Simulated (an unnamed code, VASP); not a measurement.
# NaTaO3 in two plane-wave programs

One calculation is typed for both programs; each brings its own data sets. How far apart do they land? The cell is taken from a series of runs on this material, whose earlier steps may have relaxed, scaled, displaced or heated it; both programs get it as it stands.

Method: plane waves, with VASP 6.6.1 beside it; PBE, in the unnamed code.

**1. Starting point**

Symmetry: Pnma, No. 62, orthorhombic system. The conventional cell has a = 5.579 Å, b = 7.857 Å, c = 5.524 Å, α = 90.00°, β = 90.00°, γ = 90.00°. Na has 9 O at 2.44 to 2.97 Å nearest. Ta has 6 O at 1.99 to 2.00 Å nearest. Nearest to O lie 2 Ta at 1.99 Å and 3 Na at 2.44 to 2.97 Å. Nearest to O lie 2 Ta at 1.99 to 2.00 Å and 3 Na at 2.46 to 2.76 Å. Farther neighbours and most contacts between anions are not listed.

**2. VASP: single point, PBE**

A single point takes one fixed geometry, so differences don't come from the geometry; what else differs is listed under the comparison.

Lines of VASP's logs that name or quote its potential files are left out.

INCAR reads:

```
PREC     = Accurate       # precision mode
ENCUT    = 520            # plane-wave cutoff, eV
EDIFF    = 1E-7           # SCF threshold, eV
ISMEAR   = -1             # smearing method
SIGMA    = 0.02           # smearing width, eV
LREAL    = False          # projectors in reciprocal space
LASPH    = True           # aspherical terms in the spheres
NELM     = 100            # most SCF steps
ALGO     = Normal         # electronic algorithm
ISIF     = 2              # what is computed and relaxed
LWAVE    = False          # write WAVECAR
LCHARG   = False          # write CHGCAR
GGA      = PE             # functional
NBANDS   = 88             # bands
```

POSCAR reads:

```
NaTaO3
1.0
    5.5786238334      0.0000000000      0.0000000000
    0.0000000000      7.8573524557      0.0000000000
    0.0000000000      0.0000000000      5.5241704776
Na Ta O
4 4 12
Direct
    0.5180000000      0.2500000000      0.0023000000
    0.4820000000      0.7500000000      0.9977000000
    0.9820000000      0.7500000000      0.5023000000
    0.0180000000      0.2500000000      0.4977000000
    0.0000000000      0.0000000000      0.0000000000
    0.0000000000      0.5000000000      0.0000000000
    0.5000000000      0.0000000000      0.5000000000
    0.5000000000      0.5000000000      0.5000000000
    0.9899000000      0.2500000000      0.9384000000
    0.0101000000      0.7500000000      0.0616000000
    0.5101000000      0.7500000000      0.4384000000
    0.4899000000      0.2500000000      0.5616000000
    0.2845000000      0.0310000000      0.2143000000
    0.7155000000      0.5310000000      0.7857000000
    0.2155000000      0.9690000000      0.7143000000
    0.7845000000      0.4690000000      0.2857000000
    0.7155000000      0.9690000000      0.7857000000
    0.2845000000      0.4690000000      0.2143000000
    0.7845000000      0.0310000000      0.2857000000
    0.2155000000      0.5310000000      0.7143000000
```

KPOINTS reads:

```
regular mesh
0
Gamma
  4 4 4
```

PAW data sets: Na_pv, Ta_pv and O (PBE family, release 64).

Started as:

```console
$ mpirun -np 1 vasp_std > vasp.out
```

Numbers of over 12 decimals in the logs are rounded to 6 here.

The program printed:

```text
[banner, memory and clock lines left out]
POSCAR found type information on POSCAR NaTaO
 POSCAR found :  3 types and      20 ions
|                                                                             |
|                                                                             |
|     You have a (more or less) 'large supercell' and for larger cells it     |
|     might be more efficient to use real-space projection operators.         |
|     Therefore, try LREAL= Auto in the INCAR file.                           |
|     Mind: For very accurate calculation, you might also keep the            |
|     reciprocal projection scheme (i.e. LREAL=.FALSE.).                      |
|                                                                             |

 LDA part: xc-table for (Slater+PW92), standard interpolation
 POSCAR, INCAR and KPOINTS ok, starting setup
 FFT: planning ... GRIDC
 FFT: planning ... GRID_SOFT
 FFT: planning ... GRID
 WAVECAR not read
 entering main loop
N       E                     dE             d eps       ncg     rms          rms(c)
DAV:   1     0.189550740951E+04    0.18955E+04   -0.73492E+04  4752   0.187E+03
DAV:   2     0.938159523024E+02   -0.18017E+04   -0.17172E+04  5208   0.536E+02
DAV:   3    -0.183831063001E+03   -0.27765E+03   -0.26952E+03  5304   0.207E+02
DAV:   4    -0.198095270839E+03   -0.14264E+02   -0.14057E+02  5608   0.509E+01
DAV:   5    -0.198632079014E+03   -0.53681E+00   -0.53294E+00  5704   0.990E+00    0.669E+01
DAV:   6    -0.165572092177E+03    0.33060E+02   -0.15439E+02  5944   0.532E+01    0.253E+01
DAV:   7    -0.165339655327E+03    0.23244E+00   -0.97033E+00  5744   0.128E+01    0.156E+01
DAV:   8    -0.165195357231E+03    0.14430E+00   -0.12396E+00  5280   0.528E+00    0.288E+00
DAV:   9    -0.165165630713E+03    0.29727E-01   -0.12055E-01  5544   0.162E+00    0.508E-01
DAV:  10    -0.165161747299E+03    0.38834E-02   -0.43201E-02  5680   0.813E-01    0.226E-01
DAV:  11    -0.165161776467E+03   -0.29168E-04   -0.19230E-03  5600   0.196E-01    0.783E-02
DAV:  12    -0.165161822606E+03   -0.46139E-04   -0.41800E-04  5456   0.772E-02    0.256E-02
DAV:  13    -0.165161817746E+03    0.48601E-05   -0.66744E-05  5800   0.380E-02    0.877E-03
DAV:  14    -0.165161818490E+03   -0.74430E-06   -0.93584E-06  5280   0.140E-02    0.582E-03
DAV:  15    -0.165161818217E+03    0.27367E-06   -0.93618E-07  5104   0.489E-03    0.319E-03
DAV:  16    -0.165161818114E+03    0.10201E-06   -0.57133E-07  4480   0.273E-03    0.110E-03
DAV:  17    -0.165161818104E+03    0.10948E-07   -0.57114E-08  3008   0.113E-03
   1 F= -.16516182E+03 E0= -.16516182E+03  d E =-.156302E-10
```

OUTCAR, selected parts (step 2):

```text
 ion  position               nearest neighbor table
   1  0.518  0.250  0.002-
   2  0.482  0.750  0.998-
   3  0.982  0.750  0.502-
   4  0.018  0.250  0.498-
   5  0.000  0.000  0.000-   9 1.99  10 1.99  13 1.99  17 1.99  15 2.00  19 2.00
   6  0.000  0.500  0.000-   9 1.99  10 1.99  14 1.99  18 1.99  16 2.00  20 2.00
   7  0.500  0.000  0.500-  11 1.99  12 1.99  15 1.99  19 1.99  17 2.00  13 2.00
   8  0.500  0.500  0.500-  11 1.99  12 1.99  16 1.99  20 1.99  18 2.00  14 2.00
   9  0.990  0.250  0.938-   5 1.99   6 1.99
  10  0.010  0.750  0.062-   5 1.99   6 1.99
  11  0.510  0.750  0.438-   7 1.99   8 1.99
  12  0.490  0.250  0.562-   7 1.99   8 1.99
  13  0.285  0.031  0.214-   5 1.99   7 2.00
  14  0.715  0.531  0.786-   6 1.99   8 2.00
  15  0.215  0.969  0.714-   7 1.99   5 2.00
  16  0.785  0.469  0.286-   8 1.99   6 2.00
  17  0.715  0.969  0.786-   5 1.99   7 2.00
  18  0.285  0.469  0.214-   6 1.99   8 2.00
  19  0.785  0.031  0.286-   7 1.99   5 2.00
  20  0.215  0.531  0.714-   8 1.99   6 2.00

----------------------------------------------------------------------------------------

  volume of cell :     242.1421

  direct lattice vectors                    reciprocal lattice vectors
     5.578623833  0.000000000  0.000000000     0.179255678  0.000000000  0.000000000
     0.000000000  7.857352456  0.000000000     0.000000000  0.127269332  0.000000000
     0.000000000  0.000000000  5.524170478     0.000000000  0.000000000  0.181022654

 k-point    23 :       0.2500    0.2500    0.5000
  band No.  band energies     occupation
      1     -32.3996      2.00000
      2     -32.3996      2.00000
      3     -32.3976      2.00000
      4     -32.3976      2.00000
      5     -32.3952      2.00000
      6     -32.3952      2.00000
      7     -32.3296      2.00000
      8     -32.3296      2.00000
      9     -32.3258      2.00000
     10     -32.3258      2.00000
     11     -32.3231      2.00000
     12     -32.3231      2.00000
     13     -19.6562      2.00000
     14     -19.6562      2.00000
     15     -19.6499      2.00000
     16     -19.6499      2.00000
     17     -19.6393      2.00000
     18     -19.6393      2.00000
     19     -19.6232      2.00000
     20     -19.6232      2.00000
     21     -19.6208      2.00000
     22     -19.6208      2.00000
     23     -19.6148      2.00000
     24     -19.6148      2.00000
     25     -15.3333      2.00000
     26     -15.3333      2.00000
     27     -15.0956      2.00000
     28     -15.0956      2.00000
     29     -14.8879      2.00000
     30     -14.8879      2.00000
     31     -14.3202      2.00000
     32     -14.3202      2.00000
     33     -14.3055      2.00000
     34     -14.3055      2.00000
     35     -14.2451      2.00000
     36     -14.2451      2.00000
     37      -3.1533      2.00000
     38      -3.1533      2.00000
     39      -3.1339      2.00000
     40      -3.1339      2.00000
     41      -3.0955      2.00000
     42      -3.0955      2.00000
     43      -2.5512      2.00000
     44      -2.5512      2.00000
     45      -1.5622      2.00000
     46      -1.5622      2.00000
     47      -1.4258      2.00000
     48      -1.4258      2.00000
     49      -1.2324      2.00000
     50      -1.2324      2.00000
     51      -1.1542      2.00000
     52      -1.1542      2.00000
     53      -0.8881      2.00000
     54      -0.8881      2.00000
[...]
83       7.5026      0.00000
     84       7.5026      0.00000

 k-point    24 :       0.5000    0.2500    0.5000
  band No.  band energies     occupation
      1     -32.4129      2.00000
      2     -32.4129      2.00000
      3     -32.4100      2.00000
      4     -32.4100      2.00000
      5     -32.3991      2.00000
      6     -32.3991      2.00000
      7     -32.3296      2.00000
      8     -32.3296      2.00000
      9     -32.3107      2.00000
     10     -32.3107      2.00000
     11     -32.3081      2.00000
     12     -32.3081      2.00000
     13     -19.6614      2.00000
     14     -19.6614      2.00000
     15     -19.6524      2.00000
     16     -19.6524      2.00000
     17     -19.6379      2.00000
     18     -19.6379      2.00000
     19     -19.6232      2.00000
     20     -19.6232      2.00000
     21     -19.6183      2.00000
     22     -19.6183      2.00000
     23     -19.6132      2.00000
     24     -19.6132      2.00000
     25     -15.3974      2.00000
     26     -15.3974      2.00000
     27     -15.2271      2.00000
     28     -15.2271      2.00000
     29     -14.9368      2.00000
     30     -14.9368      2.00000
     31     -14.2877      2.00000
     32     -14.2877      2.00000
     33     -14.1535      2.00000
     34     -14.1535      2.00000
     35     -14.1000      2.00000
     36     -14.1000      2.00000
     37      -3.5890      2.00000
     38      -3.5890      2.00000
     39      -3.5514      2.00000
     40      -3.5514      2.00000
     41      -3.1213      2.00000
     42      -3.1213      2.00000
     43      -2.7506      2.00000
     44      -2.7506      2.00000
     45      -1.5621      2.00000
     46      -1.5621      2.00000
     47      -0.9783      2.00000
     48      -0.9783      2.00000
     49      -0.8459      2.00000
     50      -0.8459      2.00000
     51      -0.7765      2.00000
     52      -0.7765      2.00000
     53      -0.5728      2.00000
     54      -0.5728      2.00000
[...]
83       7.7045      0.00000
     84       7.7045      0.00000

 [... further k-points ...]

 [bands above 84 left out]

------------------------ aborting loop because EDIFF is reached ----------------------------------------

  FORCE on cell =-STRESS in cart. coord.  units (eV):
  Direction    XX          YY          ZZ          XY          YZ          ZX
  --------------------------------------------------------------------------------------
  augment   337.51838   337.65035   337.74971    -0.00000     0.00000     0.00000
  -------------------------------------------------------------------------------------
  Total        0.5078036      1.0653713      0.5722612      0.0000000      0.0000000     -0.0000000
  in kB        3.3599746      7.0492222      3.7864701      0.0000000      0.0000000     -0.0000000
  external PRESSURE =       4.7318890 kB  Pullay stress =       0.0000000 kB

 VOLUME and BASIS-vectors are now :
 -----------------------------------------------------------------------------
  energy-cutoff  :      520.00
  volume of cell :      242.14
      direct lattice vectors                 reciprocal lattice vectors
     5.578623833  0.000000000  0.000000000     0.179255678  0.000000000  0.000000000
     0.000000000  7.857352456  0.000000000     0.000000000  0.127269332  0.000000000
     0.000000000  0.000000000  5.524170478     0.000000000  0.000000000  0.181022654

 POSITION                                       TOTAL-FORCE (eV/Angst)
 -----------------------------------------------------------------------------------
      2.88973      1.96434      0.01271         0.011007      0.000000      0.001285
      2.68890      5.89301      5.51146        -0.011007      0.000000     -0.001285
      5.47821      5.89301      2.77479        -0.011007      0.000000      0.001285
      0.10042      1.96434      2.74938         0.011007      0.000000     -0.001285
      0.00000      0.00000      0.00000         0.000000      0.000000     -0.000000
      0.00000      3.92868      0.00000         0.000000      0.000000     -0.000000
      2.78931      0.00000      2.76209         0.000000      0.000000     -0.000000
      2.78931      3.92868      2.76209         0.000000      0.000000     -0.000000
      5.52228      1.96434      5.18388        -0.029472      0.000000      0.000006
      0.05634      5.89301      0.34029         0.029472      0.000000     -0.000006
      2.84566      5.89301      2.42180         0.029472      0.000000      0.000006
      2.73297      1.96434      3.10237        -0.029472      0.000000     -0.000006
      1.58712      0.24358      1.18383         0.030602      0.018870      0.030549
      3.99151      4.17225      4.34034        -0.030602      0.018870     -0.030549
      1.20219      7.61377      3.94591        -0.030602     -0.018870      0.030549
      4.37643      3.68510      1.57826         0.030602     -0.018870     -0.030549
      3.99151      7.61377      4.34034        -0.030602     -0.018870     -0.030549
      1.58712      3.68510      1.18383         0.030602     -0.018870      0.030549
      4.37643      0.24358      1.57826         0.030602      0.018870     -0.030549
      1.20219      4.17225      3.94591        -0.030602      0.018870      0.030549
 -----------------------------------------------------------------------------------
    total drift:                                0.000000      0.000000     -0.000000

  FREE ENERGIE OF THE ION-ELECTRON SYSTEM (eV)
  ---------------------------------------------------
  free  energy   TOTEN  =      -165.1618181035 eV

  energy  without entropy=     -165.1618181035  energy(sigma->0) =     -165.16181810
```

The run ends at a pressure of 0.47 GPa, with forces up to 0.047 eV/Å.

(Continued in part 2 of 2.)

[Lines on the potential files, build, host, timing and source positions are cut from VASP's logs without a mark.]

[Logs are printed without paths, hosts, clocks, repeated set-up lines and the standing remarks that a program may print on its own settings, such as how far it seeks lower states.]

[Hosts, paths, dates, database ids (printed as entryN), source tags and the programs' standing remarks are cut or masked in the printed files.]

[VASP runs that did not converge can be left out without a line of their own.]
